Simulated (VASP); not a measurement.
# VS2: band structure with PBE+D3(BJ)

VS2, a slab with vacuum:

```
CELL_PARAMETERS angstrom
3.13843 0.00000 0.00000
-1.56922 2.71796 0.00000
0.00000 0.00000 20.84048
ATOMIC_POSITIONS crystal
S 0.66667 0.33333 0.42906
S 0.33333 0.66667 0.57094
V 0.00000 0.00000 0.50000
```

```json
{
  "Program": "VASP 6.6.1",
  "Task": "band structure",
  "Functional": "PBE",
  "Dispersion": "D3(BJ)",
  "Potentials or basis": "VASP PAW PBE potentials, release 64 (S, V_sv)",
  "Cutoff": "520 eV",
  "k mesh": "12 × 12 × 1",
  "Occupations": "gaussian, width 0.03 eV",
  "Spin": "collinear spin, ferromagnetic start",
  "Starting moments": "[0.0, 0.0, 2.0] μB",
  "Dipole correction": "yes",
  "Further INCAR settings": "ALGO = Normal; EDIFF = 1e-06; NBANDS = 24; AMIX = 0.2; BMIX = 0.0001"
}
```

| Property | Result |
| --- | --- |
| Band gap along the path | none (metal or under the smearing width) |
| Net moment | 0.24 μB per cell |
| Site moments | S -0.02; V +0.25 μB |
| Valence electrons inside the program's atomic spheres | S 3.70; V 11.59 |
| Dispersion energy per atom | -0.302 eV |
| Work function of the upper face | 5.46 eV |
| Work function of the lower face | 5.46 eV |

Levels at points of the mesh, in eV from the Fermi level:
Spin up:
| k point | band 9 | band 10 | band 11 | band 12 | band 13 | band 14 | band 15 | band 16 | band 17 | band 18 |
| --- | --- | --- | --- | --- | --- | --- | --- | --- | --- | --- |
| (0.00, 0.00, 0.00) | -2.72 | -2.23 | -0.19 | -0.19 | -0.01 | 0.62 | 0.62 | 3.47 | 3.47 | 4.92 |
| (0.50, 0.00, 0.00) | -3.61 | -2.94 | -2.42 | -1.11 | -0.92 | 0.96 | 1.51 | 3.30 | 3.70 | 6.07 |
Spin down:
```csv
k point,band 10,band 11,band 12,band 13,band 14,band 15
"(0.00, 0.00, 0.00)",-2.23,0.05,0.05,0.27,0.59,0.59
"(0.50, 0.00, 0.00)",-2.89,-2.41,-1.14,-0.71,1.20,1.80
```

Wall time 4.7 min on 1 thread of Intel(R) Xeon(R) Platinum 8488C (Sapphire Rapids), on a shared host, peak memory 0.41 GiB.
